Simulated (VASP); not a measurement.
# Lu3TlC (Pm-3m) in VASP: single point with PBEsol

Aim: the single point of Lu3TlC with PBEsol.

All numbers are computed with VASP 6.6.1; they aren't measurements. Logs are shortened: lines on timing, memory, paths and dates and some standing lists are left out, and cuts for length are marked.

### Step 1. The cell of the first run

Symmetry: Pm-3m, No. 221, cubic system. Conventional cell: a = 4.746 Å, b = 4.746 Å, c = 4.746 Å, α = 90.00°, β = 90.00°, γ = 90.00°. Within 3.1 Å of Lu (site symmetry 4/mmm) lie 2 C at 2.37 Å. Within 4.4 Å of Tl (site symmetry m-3m) lie 12 Lu at 3.36 Å and 8 C at 4.11 Å. Within 3.1 Å of C (site symmetry m-3m) lie 6 Lu at 2.37 Å.

### Step 2. Single point, PBEsol

INCAR

```
PREC = Accurate
ENCUT = 600
EDIFF = 1E-6
ISMEAR = 1
SIGMA = 0.1
LREAL = False
LASPH = True
NELM = 120
ALGO = Normal
ISIF = 2
LWAVE = False
LCHARG = False
GGA = PS
NBANDS = 54
GGA_COMPAT = False
```

KPOINTS

```
Automatic mesh
0
Gamma
  5 5 5
```

POSCAR

```
Lu3TlC
1.0
    4.7460730000      0.0000000000      0.0000000000
    0.0000000000      4.7460730000      0.0000000000
    0.0000000000      0.0000000000      4.7460730000
Lu Tl C
3 1 1
Direct
    0.5000000000      0.0000000000      0.5000000000
    0.0000000000      0.5000000000      0.5000000000
    0.5000000000      0.5000000000      0.0000000000
    0.0000000000      0.0000000000      0.0000000000
    0.5000000000      0.5000000000      0.5000000000
```

Potentials or basis: VASP PAW PBE potentials, release 64 (Lu, Tl_d, C).

Run with:

```
> cat potpaw_PBE.64/Lu/POTCAR potpaw_PBE.64/Tl_d/POTCAR potpaw_PBE.64/C/POTCAR > POTCAR
> mpirun -np 1 vasp_std > vasp.out
```

OUTCAR:

```text
PREC = Accurate
   ENCUT = 600
   EDIFF = 1E-6
   ISMEAR = 1
   LREAL = False
   LASPH = True
   NELM = 120
   ISIF = 2
   GGA = PS

 ion  position               nearest neighbor table
   1  0.500  0.000  0.500-   5 2.37   5 2.37   4 3.36   2 3.36   3 3.36   4 3.36   2 3.36   3 3.36
                             3 3.36   3 3.36   2 3.36   4 3.36   4 3.36   2 3.36
   2  0.000  0.500  0.500-   5 2.37   5 2.37   4 3.36   1 3.36   3 3.36   4 3.36   1 3.36   4 3.36
                             4 3.36   1 3.36   3 3.36   3 3.36   3 3.36   1 3.36
   3  0.500  0.500  0.000-   5 2.37   5 2.37   4 3.36   1 3.36   1 3.36   2 3.36   2 3.36   1 3.36
                             4 3.36   1 3.36   2 3.36   4 3.36   2 3.36   4 3.36
   4  0.000  0.000  0.000-   1 3.36   2 3.36   3 3.36   1 3.36   2 3.36   2 3.36   3 3.36   2 3.36
                             1 3.36   3 3.36   1 3.36   3 3.36
   5  0.500  0.500  0.500-   1 2.37   2 2.37   3 2.37   3 2.37   1 2.37   2 2.37

  LATTYP: Found a simple cubic cell.
 ALAT       =     4.7460730000

  Lattice vectors:

 A1 = (   4.7460730000,   0.0000000000,   0.0000000000)
 A2 = (   0.0000000000,   4.7460730000,   0.0000000000)
 A3 = (   0.0000000000,   0.0000000000,   4.7460730000)

Analysis of symmetry for initial positions (statically):
=====================================================================
 Subroutine PRICEL returns:
 Original cell was already a primitive cell.

 Routine SETGRP: Setting up the symmetry group for a
 simple cubic supercell.

 Subroutine GETGRP returns: Found 48 space group operations
 (whereof 48 operations were pure point group operations)
 out of a pool of 48 trial point group operations.

The static configuration has the point symmetry O_h .

Analysis of symmetry for dynamics (positions and initial velocities):
=====================================================================
 Subroutine PRICEL returns:
 Original cell was already a primitive cell.

 Routine SETGRP: Setting up the symmetry group for a
 simple cubic supercell.

 Subroutine GETGRP returns: Found 48 space group operations
 (whereof 48 operations were pure point group operations)
 out of a pool of 48 trial point group operations.

The dynamic configuration has the point symmetry O_h .

 Subroutine INISYM returns: Found 48 space group operations
 (whereof 48 operations are pure point group operations),
 and found     1 'primitive' translations

----------------------------------------------------------------------------------------

                                     Primitive cell

  volume of cell :     106.9063

  direct lattice vectors                    reciprocal lattice vectors
     4.746073000  0.000000000  0.000000000     0.210700510  0.000000000  0.000000000
     0.000000000  4.746073000  0.000000000     0.000000000  0.210700510  0.000000000
     0.000000000  0.000000000  4.746073000     0.000000000  0.000000000  0.210700510

  length of vectors
     4.746073000  4.746073000  4.746073000     0.210700510  0.210700510  0.210700510

  position of ions in fractional coordinates (direct lattice)
     0.500000000  0.000000000  0.500000000
     0.000000000  0.500000000  0.500000000
     0.500000000  0.500000000  0.000000000
     0.000000000  0.000000000  0.000000000
     0.500000000  0.500000000  0.500000000

  ion indices of the primitive-cell ions
   primitive index   ion index
                 1           1
                 2           2
                 3           3
                 4           4
                 5           5

----------------------------------------------------------------------------------------

 KPOINTS: Automatic mesh

Automatic generation of k-mesh.
 Grid dimensions read from file:
 generate k-points for:    5    5    5

 Generating k-lattice:

  Cartesian coordinates                     Fractional coordinates (reciprocal lattice)
     0.042140102  0.000000000  0.000000000     0.200000000  0.000000000  0.000000000
     0.000000000  0.042140102  0.000000000     0.000000000  0.200000000  0.000000000
     0.000000000  0.000000000  0.042140102     0.000000000  0.000000000  0.200000000

  Length of vectors
     0.042140102  0.042140102  0.042140102

  Shift w.r.t. Gamma in fractional coordinates (k-lattice)
     0.000000000  0.000000000  0.000000000

 Subroutine IBZKPT returns following result:
 ===========================================

 Found     10 irreducible k-points:

 Following reciprocal coordinates:
            Coordinates               Weight
  0.000000  0.000000  0.000000      1.000000
  0.200000  0.000000  0.000000      6.000000
  0.400000  0.000000  0.000000      6.000000
  0.200000  0.200000  0.000000     12.000000
  0.400000  0.200000  0.000000     24.000000
  0.400000  0.400000  0.000000     12.000000
  0.200000  0.200000  0.200000      8.000000
  0.400000  0.200000  0.200000     24.000000
  0.400000  0.400000  0.200000     24.000000
  0.400000  0.400000  0.400000      8.000000
   k-points           NKPTS =     10   k-points in BZ     NKDIM =     10   number of bands    NBANDS=     54
   number of dos      NEDOS =    301   number of ions     NIONS =      5
   total plane-waves  NPLWV =  64000
   dimension x,y,z NGX =    40 NGY =   40 NGZ =   40
   dimension x,y,z NGXF=    80 NGYF=   80 NGZF=   80
   ions per type =               3   1   1
   NGX,Y,Z   is equivalent  to a cutoff of  14.01, 14.01, 14.01 a.u.
   NGXF,Y,Z  is equivalent  to a cutoff of  28.02, 28.02, 28.02 a.u.
 SYSTEM =  unknown system
   PREC   = accura    normal or accurate (medium, high low for compatibility)
   ISTART =      0    job   : 0-new  1-cont  2-samecut
   ICHARG =      2    charge: 1-file 2-atom 10-const
   ISPIN  =      1    spin polarized calculation?
   LNONCOLLINEAR =      F non collinear calculations
   LSORBIT =      F    spin-orbit coupling
   LASPH  =      T    aspherical Exc in radial PAW
   ENCUT  =  600.0 eV  44.10 Ry    6.64 a.u.   9.48  9.48  9.48*2*pi/ulx,y,z
   NELM   =    120;   NELMIN=  2; NELMDL= -5     # of ELM steps
   EDIFF  = 0.1E-05   stopping-criterion for ELM
   LREAL  =      F    real-space projection
   EDIFFG = 0.1E-04   stopping-criterion for IOM
   NSW    =      0    number of steps for IOM
   IBRION =     -1    ionic relax: 0-MD 1-quasi-New 2-CG
   NFREE  =      0    steps in history (QN), initial steepest desc. (CG)
   ISIF   =      2    stress and relaxation
   ISYM   =      2    0-nonsym 1-usesym 2-fastsym
   POTIM  = 0.5000    time-step for ionic-motion
   TEBEG  =    0.0;   TEEND  =   0.0 temperature during run
   PSTRESS=    0.0 pullay stress
   NELECT =      92.0000    total number of electrons
   NUPDOWN=      -1.0000    fix difference up-down
   EMIN   =  10.00;   EMAX   =-10.00  energy-range for DOS
   EFERMI =   0.00;   METHOD = LEGACY
   ISMEAR =     1;   SIGMA  =   0.10  broadening in eV -4-tet -1-fermi 0-gaus
   EFERMI_NEDOS =   21; number of points for ismear=-14 and -15
   IALGO  =     38    algorithm
   IMIX   =      4    mixing-type and parameters
     AMIX     =   0.40;   BMIX     =  1.00
     AMIX_MAG =   1.60;   BMIX_MAG =  1.00
  volume/ion in A,a.u.               =      21.38       144.29
  Fermi-wavevector in a.u.,A,eV,Ry     =   1.557171  2.942627 32.991163  2.424782
  Thomas-Fermi vector in A             =   2.660860
   LORBIT       =      0    0 simple, 1 ext, 2 COOP (PROOUT), +10 PAW based schemes
   GGA     = PS    functional components
   LHFCALC =     F    Hartree Fock is set to
   AEXX    =    0.0000 exact exchange contribution
   IVDW    =     0    specifies the selected vdW correction
   LEPSILON=     F    determine dielectric tensor
   LRPA    =     F    only Hartree local field effects (RPA)
 non-spin polarized calculation
 Methfessel and Paxton  Order N= 1 SIGMA  =   0.10
  energy-cutoff  :      600.00
  volume of cell :      106.91
 maximum number of plane-waves:      3595
 NGX is ok and might be reduce to    40
   NGX = 19   NGY = 19   NGZ = 19

 number of electron      91.9999968 magnetization

 Free energy of the ion-electron system (eV)
  ---------------------------------------------------
  ext. energy  EPLUGINS =         0.00000000
  ---------------------------------------------------
  free energy    TOTEN  =       -29.86017087 eV

  energy without entropy =      -29.85732017  energy(sigma->0) =      -29.85922064

 E-fermi :   3.7225     XC(G=0): -11.4602

 val. band max:        3.7121944660   @ k =   0.2000   0.0000   0.0000
 cond. band min:       3.9235916743   @ k =   0.0000   0.0000   0.0000
 fundamental gap:      0.2113972083
 Fermi energy:         3.7224999005

 k-point     1 :       0.0000    0.0000    0.0000
  band No.  band energies     occupation
      1     -51.9252      2.00000
      2     -51.8796      2.00000
      3     -51.8796      2.00000
      4     -22.8512      2.00000
      5     -22.8512      2.00000
      6     -22.8512      2.00000
[... 46 lines left out ...]
     53       7.9261      0.00000
     54       7.9261      0.00000

 k-point     2 :       0.2000    0.0000    0.0000
  band No.  band energies     occupation
      1     -51.9214      2.00000
      2     -51.8834      2.00000
      3     -51.8795      2.00000
      4     -22.8274      2.00000
      5     -22.8274      2.00000
      6     -22.8182      2.00000
[... 46 lines left out ...]
     53       7.8965      0.00000
     54       8.4779      0.00000

 k-point     3 :       0.4000    0.0000    0.0000
  band No.  band energies     occupation
      1     -51.9124      2.00000
      2     -51.8923      2.00000
      3     -51.8795      2.00000
      4     -22.7767      2.00000
      5     -22.7767      2.00000
      6     -22.7411      2.00000
[... 46 lines left out ...]
     53       7.2475      0.00000
     54       7.5273      0.00000

 k-point     4 :       0.2000    0.2000    0.0000
  band No.  band energies     occupation
      1     -51.9178      2.00000
      2     -51.8848      2.00000
      3     -51.8816      2.00000
      4     -22.8449      2.00000
      5     -22.8034      2.00000
      6     -22.7625      2.00000
[... 46 lines left out ...]
     53       8.1521      0.00000
     54       8.5088      0.00000

 k-point     5 :       0.4000    0.2000    0.0000
  band No.  band energies     occupation
      1     -51.9095      2.00000
      2     -51.8923      2.00000
      3     -51.8824      2.00000
      4     -22.8132      2.00000
      5     -22.7514      2.00000
      6     -22.7428      2.00000
[... 46 lines left out ...]
     53       8.0313      0.00000
     54       8.1614      0.00000

 k-point     6 :       0.4000    0.4000    0.0000
  band No.  band energies     occupation
      1     -51.9021      2.00000
      2     -51.8932      2.00000
      3     -51.8887      2.00000
      4     -22.8535      2.00000
      5     -22.7530      2.00000
      6     -22.6968      2.00000
[... 46 lines left out ...]
     53       7.8298      0.00000
     54       8.3775      0.00000

 k-point     7 :       0.2000    0.2000    0.2000
  band No.  band energies     occupation
      1     -51.9147      2.00000
      2     -51.8848      2.00000
      3     -51.8848      2.00000
      4     -22.8701      2.00000
      5     -22.7655      2.00000
      6     -22.7655      2.00000
[... 46 lines left out ...]
     53       8.0089      0.00000
     54       8.0100      0.00000

 k-point     8 :       0.4000    0.2000    0.2000
  band No.  band energies     occupation
      1     -51.9070      2.00000
      2     -51.8924      2.00000
      3     -51.8847      2.00000
      4     -22.8493      2.00000
      5     -22.7786      2.00000
      6     -22.7720      2.00000
[... 46 lines left out ...]
     53       7.7694      0.00000
     54       7.9985      0.00000

 k-point     9 :       0.4000    0.4000    0.2000
  band No.  band energies     occupation
      1     -51.9008      2.00000
      2     -51.8932      2.00000
      3     -51.8900      2.00000
      4     -22.8682      2.00000
      5     -22.8372      2.00000
      6     -22.7801      2.00000
[... 46 lines left out ...]
     53       8.0191      0.00000
     54       8.2107      0.00000

 k-point    10 :       0.4000    0.4000    0.4000
  band No.  band energies     occupation
      1     -51.8975      2.00000
      2     -51.8932      2.00000
      3     -51.8932      2.00000
      4     -22.9400      2.00000
      5     -22.8461      2.00000
      6     -22.8448      2.00000
[... 46 lines left out ...]
     53       8.2464      0.00000
     54       8.5504      0.00000

------------------------ aborting loop because EDIFF is reached ----------------------------------------

  FORCE on cell =-STRESS in cart. coord.  units (eV):
  Direction    XX          YY          ZZ          XY          YZ          ZX
  --------------------------------------------------------------------------------------
  -------------------------------------------------------------------------------------
  Total       -0.9840615     -0.9840615     -0.9840615      0.0000000     -0.0000000      0.0000000
  in kB      -14.7478790    -14.7478790    -14.7478790      0.0000000     -0.0000000      0.0000000
  external PRESSURE =     -14.7478790 kB  Pullay stress =       0.0000000 kB

 VOLUME and BASIS-vectors are now :
 -----------------------------------------------------------------------------
  energy-cutoff  :      600.00
  volume of cell :      106.91
      direct lattice vectors                 reciprocal lattice vectors
     4.746073000  0.000000000  0.000000000     0.210700510  0.000000000  0.000000000
     0.000000000  4.746073000  0.000000000     0.000000000  0.210700510  0.000000000
     0.000000000  0.000000000  4.746073000     0.000000000  0.000000000  0.210700510

 POSITION                                       TOTAL-FORCE (eV/Angst)
 -----------------------------------------------------------------------------------
      2.37304      0.00000      2.37304         0.000000      0.000000      0.000000
      0.00000      2.37304      2.37304         0.000000      0.000000      0.000000
      2.37304      2.37304      0.00000         0.000000      0.000000      0.000000
      0.00000      0.00000      0.00000         0.000000      0.000000      0.000000
      2.37304      2.37304      2.37304         0.000000      0.000000      0.000000
 -----------------------------------------------------------------------------------
    total drift:                               -0.000000     -0.000000     -0.000000

  FREE ENERGIE OF THE ION-ELECTRON SYSTEM (eV)
  ---------------------------------------------------
  free  energy   TOTEN  =       -29.8601708714 eV

  energy  without entropy=      -29.8573201719  energy(sigma->0) =      -29.85922064
```

It took 1.8 min on 1 thread of Intel Xeon 8481C, shared host; peak memory 0.28 GiB.

What came out:

| Property | Result |
| --- | --- |
| Free energy | -29.8602 eV |
| Pressure | -1.5 GPa |
| Band gap on the k mesh | zero (bands 46 and 47 overlap by 0.21 eV) |

Levels at points of the mesh, in eV from the Fermi level:
| k point | band 42 | band 43 | band 44 | band 45 | band 46 | band 47 | band 48 | band 49 | band 50 | band 51 |
| --- | --- | --- | --- | --- | --- | --- | --- | --- | --- | --- |
| (0.00, 0.00, 0.00) | -0.56 | -0.56 | -0.38 | -0.38 | 0.20 | 0.20 | 0.20 | 2.28 | 2.28 | 2.28 |

Caveat: the PAW data sets were made with another functional, which shifts forces and pressure a little; spin-orbit coupling is left out, which moves the levels of the heavy elements.

The gap in the log of VASP goes by the Fermi energy; the results here count the filled bands.